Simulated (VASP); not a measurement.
Set up this calculation in VASP 6.6.1, as the native input.

```yaml
Task: electric field gradients
Functional: PBEsol
Potentials_or_basis: VASP PAW PBE potentials, release 64 (Nb_sv, Zn)
Cutoff: 520 eV
k_mesh: 10 × 10 × 10
Occupations: fermi-dirac, width 0.05 eV
Spin: no spin polarisation
Dipole_correction: no
Further_INCAR_settings: ALGO = Normal; EDIFF = 1e-08; NBANDS = 32
```

The structure of NbZn3 lies in POSCAR:

```
NbZn3
1.0
    4.0126800000      0.0000000000      0.0000000000
    0.0000000000      4.0126800000      0.0000000000
    0.0000000000      0.0000000000      3.9340000000
Nb Zn
1 3
Direct
    0.0000000000      0.0000000000      0.0000000000
    0.0000000000      0.5000000000      0.5000000000
    0.5000000000      0.0000000000      0.5000000000
    0.5000000000      0.5000000000      0.0000000000
```

This cell differs from its parent crystal: equal xx and yy strain of +2 %.

These files were run (other wordings do the same):

INCAR

```
SYSTEM = NbZn3
PREC = Accurate ; ENCUT = 520
EDIFF = 1E-8 ; ISMEAR = -1
SIGMA = 0.05 ; LREAL = .False.
LASPH = .True. ; NELM = 80
ALGO = Normal ; ISIF = 2
LWAVE = .False. ; LCHARG = .False.
GGA = PS ; LEFG = .True.
NBANDS = 32
```

KPOINTS

```
Automatic mesh
0
Gamma
  10 10 10
  0 0 0
```

Potentials or basis: VASP PAW PBE potentials, release 64 (Nb_sv, Zn).

Command:

```sh
$ cat potpaw_PBE.64/Nb_sv/POTCAR potpaw_PBE.64/Zn/POTCAR > POTCAR
$ mpirun -np 1 vasp_std > vasp.out
```

Results of the run:

* Pressure: -9.3 GPa
* Band gap on the k mesh: zero (an odd number of electrons rules out a gap without spin polarisation)
* Largest electric field gradient by atom: Nb -10.9; Zn +59.4, +58.1 (each value once) V/Å²

Caveat: the cell differs from its parent crystal (equal xx and yy strain of +2 %); the cell stands under tension; without QUAD_EFG the Cq values of the log hold for a quadrupole moment of 1 mb, not for the nuclei; the PAW data sets were made with another functional, which shifts forces and pressure a little.

Run time: 4.1 min on 1 thread of Intel(R) Xeon(R) Platinum 8259CL CPU @ 2.50GHz (Skylake/Cascade Lake), with other jobs on the host, peak memory 0.33 GiB.
